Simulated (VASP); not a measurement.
# BIr (P-6m2) in VASP: a series of runs, part 2 of 2

VASP 6.6.1. The steps go on from the part before.

**4. Single point, PBEsol**

INCAR

```
SYSTEM = BIr
ALGO     = Normal         ! electronic algorithm
EDIFF    = 1E-6           ! SCF threshold, eV
ENCUT    = 500            ! plane-wave cutoff, eV
GGA      = PS             ! functional
GGA_COMPAT= .FALSE.      
ISIF     = 2              ! what is computed and relaxed
ISMEAR   = 0              ! smearing method
LASPH    = .TRUE.         ! aspherical terms in the spheres
LCHARG   = .FALSE.        ! write CHGCAR
LREAL    = .FALSE.        ! projectors in reciprocal space
LWAVE    = .FALSE.        ! write WAVECAR
NBANDS   = 13             ! bands
NELM     = 120            ! most SCF steps
PREC     = Accurate       ! precision mode
SIGMA    = 0.1            ! smearing width, eV
```

KPOINTS

```
k-points
0
G
  5 5 5
  0 0 0
```

POSCAR

```
BIr
1.0
    3.0421100000      0.0000000000      0.0000000000
   -1.5210550000      2.6345445411      0.0000000000
    0.0000000000      0.0000000000      2.7029700000
B Ir
1 1
Direct
    0.0000000000      0.0000000000      0.5000000000
    0.6666666667      0.3333333333      0.0000000000
```

Potentials or basis: VASP PAW PBE potentials, release 64 (B, Ir).

On the command line:

```console
cat potpaw_PBE.64/B/POTCAR potpaw_PBE.64/Ir/POTCAR > POTCAR
mpirun -np 1 vasp_std > vasp.out
```

OUTCAR:

```text
SYSTEM = BIr
   EDIFF = 1E-6
   ENCUT = 500
   GGA = PS
   ISIF = 2
   ISMEAR = 0
   LASPH = .TRUE.
   LREAL = .FALSE.
   NELM = 120
   PREC = Accurate

 ion  position               nearest neighbor table
   1  0.000  0.000  0.500-   2 2.22   2 2.22   2 2.22   2 2.22   2 2.22   2 2.22
   2  0.667  0.333  0.000-   1 2.22   1 2.22   1 2.22   1 2.22   1 2.22   1 2.22

  LATTYP: Found a hexagonal cell.
 ALAT       =     3.0421100000
 C/A-ratio  =     0.8885181667

  Lattice vectors:

 A1 = (   3.0421100000,   0.0000000000,   0.0000000000)
 A2 = (  -1.5210550000,   2.6345445411,   0.0000000000)
 A3 = (   0.0000000000,   0.0000000000,   2.7029700000)

Analysis of symmetry for initial positions (statically):
=====================================================================
 Subroutine PRICEL returns:
 Original cell was already a primitive cell.

 Routine SETGRP: Setting up the symmetry group for a
 hexagonal supercell.

 Subroutine GETGRP returns: Found 12 space group operations
 (whereof 12 operations were pure point group operations)
 out of a pool of 24 trial point group operations.

[... 165 lines left out ...]
      4       4.0202      2.00000
      5       8.0280      2.00000
      6       8.0280      2.00000
      7      11.8135      0.00000
      8      14.7930      0.00000
      9      14.7930      0.00000
     10      17.3221      0.00000
     11      23.0229      0.00000
     12      23.0229      0.00000
     13      23.5230      0.00000
[... 210 lines left out ...]
  band No.  band energies     occupation
      1       0.1106      2.00000
      2       1.8546      2.00000
      3       2.8357      2.00000
      4       6.0208      2.00000
      5       6.4501      2.00000
      6       9.1594      1.00000
      7      11.0653      0.00000
      8      14.0441      0.00000
      9      15.2473      0.00000
     10      16.3865      0.00000
     11      19.2442      0.00000
     12      21.8546      0.00000
     13      25.9095      0.00000

------------------------ aborting loop because EDIFF is reached ----------------------------------------

  FORCE on cell =-STRESS in cart. coord.  units (eV):
  Direction    XX          YY          ZZ          XY          YZ          ZX
  --------------------------------------------------------------------------------------
  -------------------------------------------------------------------------------------
  Total       -0.6865630     -0.6865630     -0.6440390      0.0000000     -0.0000000      0.0000000
  in kB      -50.7772619    -50.7772619    -47.6322435      0.0000000     -0.0000000      0.0000000
  external PRESSURE =     -49.7289224 kB  Pullay stress =       0.0000000 kB

 VOLUME and BASIS-vectors are now :
 -----------------------------------------------------------------------------
  energy-cutoff  :      500.00
  volume of cell :       21.66
      direct lattice vectors                 reciprocal lattice vectors
     3.042110000  0.000000000  0.000000000     0.328719211  0.189786125  0.000000000
    -1.521055000  2.634544541  0.000000000     0.000000000  0.379572250  0.000000000
     0.000000000  0.000000000  2.702970000     0.000000000  0.000000000  0.369963411

 POSITION                                       TOTAL-FORCE (eV/Angst)
 -----------------------------------------------------------------------------------
      0.00000      0.00000      1.35149        -0.000000      0.000000      0.000000
      1.52106      0.87818      0.00000         0.000000     -0.000000      0.000000
 -----------------------------------------------------------------------------------
    total drift:                               -0.000000      0.000000      0.000000

  FREE ENERGIE OF THE ION-ELECTRON SYSTEM (eV)
  ---------------------------------------------------
  free  energy   TOTEN  =       -17.3562558257 eV

  energy  without entropy=      -17.3508396057  energy(sigma->0) =      -17.35354772
```

OSZICAR:

```text
N       E                     dE             d eps       ncg     rms          rms(c)
DAV:   1     0.527552041100E+02    0.52755E+02   -0.54528E+03   390   0.854E+02
DAV:   2    -0.169044790242E+02   -0.69660E+02   -0.63225E+02   405   0.201E+02
DAV:   3    -0.189370409619E+02   -0.20326E+01   -0.20168E+01   505   0.385E+01
DAV:   4    -0.189527535064E+02   -0.15713E-01   -0.15709E-01   415   0.318E+00
DAV:   5    -0.189530213322E+02   -0.26783E-03   -0.26783E-03   485   0.455E-01    0.224E+01
DAV:   6    -0.174848706186E+02    0.14682E+01   -0.93858E+00   478   0.272E+01    0.454E+00
DAV:   7    -0.173832397777E+02    0.10163E+00   -0.58044E-01   470   0.775E+00    0.393E+00
DAV:   8    -0.173569860382E+02    0.26254E-01   -0.15364E-02   445   0.940E-01    0.515E-01
DAV:   9    -0.173562473029E+02    0.73874E-03   -0.24243E-03   549   0.391E-01    0.445E-02
DAV:  10    -0.173562558629E+02   -0.85600E-05   -0.57994E-05   490   0.686E-02    0.204E-02
DAV:  11    -0.173562558257E+02    0.37246E-07   -0.12087E-06   374   0.931E-03
   1 F= -.17356256E+02 E0= -.17353548E+02  d E =-.541622E-02
```

Run time: 3.4 s. Hardware: 1 thread of Intel Xeon Platinum 8488C (Sapphire Rapids), shared host; peak memory 0.13 GiB.

Results:

| Quantity | Value |
| --- | --- |
| Free energy | -17.3563 eV |
| Pressure | -5.0 GPa |
| Band gap on the k mesh | zero (band 6 reaches 9.16 eV, above the bottom of band 7 at 8.28 eV) |

Stress tensor (GPa, compression positive):
```
-5.08  0.00  0.00
 0.00 -5.08  0.00
 0.00  0.00 -4.76
```

Caveat: the k points lie up to 0.48 Å⁻¹ apart; the PAW data sets were made with another functional, which shifts forces and pressure a little; spin-orbit coupling is left out, which moves the levels of the heavy elements.

**5. Single point, PBEsol**

INCAR

```
PREC = Accurate
ENCUT = 500
EDIFF = 1E-6
ISMEAR = 0
SIGMA = 0.1
LREAL = False
LASPH = True
NELM = 120
ALGO = Normal
ISIF = 2
LWAVE = False
LCHARG = False
GGA = PS
NBANDS = 13
GGA_COMPAT = False
```

KPOINTS

```
regular mesh
0
Gamma
  6 6 6
```

POSCAR is that of step 4.

On the command line:

```console
cat potpaw_PBE.64/B/POTCAR potpaw_PBE.64/Ir/POTCAR > POTCAR
mpirun -np 1 vasp_std > vasp.out
```

Run time: 6.6 s. Hardware: 1 thread of Intel Xeon Platinum 8488C (Sapphire Rapids), shared host; peak memory 0.13 GiB.

Results (log left out):

| Quantity | Value |
| --- | --- |
| Free energy | -17.2373 eV |
| Pressure | -3.6 GPa |
| Band gap on the k mesh | zero (band 6 reaches 9.15 eV, above the bottom of band 7 at 8.05 eV) |

Stress tensor (GPa, compression positive):
```
-4.02  0.00  0.00
 0.00 -4.02  0.00
 0.00  0.00 -2.85
```

Levels at points of the mesh, in eV from the Fermi level:
```
           k point  band 4  band 5  band 6  band 7  band 8  band 9
(0.00, 0.00, 0.00)   -5.06   -1.07   -1.07    2.72    5.71    5.71
(0.50, 0.00, 0.00)   -3.81   -1.60   -1.46    0.33    1.02    7.17
(0.00, 0.00, 0.50)   -4.50   -3.38   -3.38    1.66    4.67    4.67
(0.50, 0.00, 0.50)   -3.38   -1.01   -0.60    0.43    5.90    5.96
```

Caveat: the k points lie up to 0.40 Å⁻¹ apart; the PAW data sets were made with another functional, which shifts forces and pressure a little; spin-orbit coupling is left out, which moves the levels of the heavy elements.

**6. Single point, PBEsol**

INCAR

```
SYSTEM = BIr
ALGO = Normal ; EDIFF = 1E-6
ENCUT = 500 ; GGA = PS
GGA_COMPAT = .False. ; ISIF = 2
ISMEAR = 0 ; LASPH = .True.
LCHARG = .False. ; LREAL = .False.
LWAVE = .False. ; NBANDS = 13
NELM = 120 ; PREC = Accurate
SIGMA = 0.1
```

KPOINTS

```
k-points
0
Gamma
  8 8 8
  0 0 0
```

POSCAR is that of step 5.

Potentials or basis: VASP PAW PBE potentials, release 64 (B, Ir).

On the command line:

```console
cat potpaw_PBE.64/B/POTCAR potpaw_PBE.64/Ir/POTCAR > POTCAR
mpirun -np 1 vasp_std > vasp.out
```

It took 8.5 s on 1 thread of Intel Xeon Platinum 8488C (Sapphire Rapids), shared host; peak memory 0.14 GiB.

It converged, with:

```
Free energy            : -17.2579 eV
Pressure               : -3.9 GPa
Band gap on the k mesh : zero (band 6 reaches 9.16 eV, above the bottom of band 7 at 8.10 eV)
```

Stress tensor (GPa, compression positive):
```
-4.50  0.00  0.00
 0.00 -4.50  0.00
 0.00  0.00 -2.80
```

Levels at points of the mesh, in eV from the Fermi level:
```csv
k point,band 2,band 3,band 4,band 5,band 6,band 7,band 8,band 9,band 10,band 11
"(0.00, 0.00, 0.00)",-6.42,-5.07,-5.07,-1.07,-1.07,2.72,5.71,5.71,8.23,13.93
"(0.50, 0.00, 0.00)",-7.54,-5.44,-3.81,-1.60,-1.47,0.33,1.02,7.17,11.53,12.11
"(0.00, 0.00, 0.50)",-7.80,-4.50,-4.50,-3.39,-3.39,1.67,4.67,4.67,9.85,13.32
"(0.50, 0.00, 0.50)",-7.05,-5.91,-3.38,-1.01,-0.61,0.43,5.90,5.96,8.16,10.13
```

Caveat: the PAW data sets were made with another functional, which shifts forces and pressure a little; spin-orbit coupling is left out, which moves the levels of the heavy elements.

**7. The runs side by side**

| k mesh | gap on the mesh (eV) | pressure (GPa) |
| --- | --- | --- |
| 3 × 3 × 3 | none | -6.1 |
| 4 × 4 × 4 | none | -2.4 |
| 5 × 5 × 5 | none | -5.0 |
| 6 × 6 × 6 | none | -3.6 |
| 8 × 8 × 8 | none | -3.9 |

Alike in all rows: task single point; level PBEsol; potentials or basis VASP PAW PBE potentials, release 64 (B, Ir); no spin polarisation; cell as given; cutoff (eV) 500; smearing gaussian 0.1 eV.

Caveats: some runs use coarse meshes; the PAW data sets were made with another functional, which shifts forces and pressure a little; spin-orbit coupling is left out, which moves the levels of the heavy elements.

Absolute energies hang on the potentials; compare differences alone.
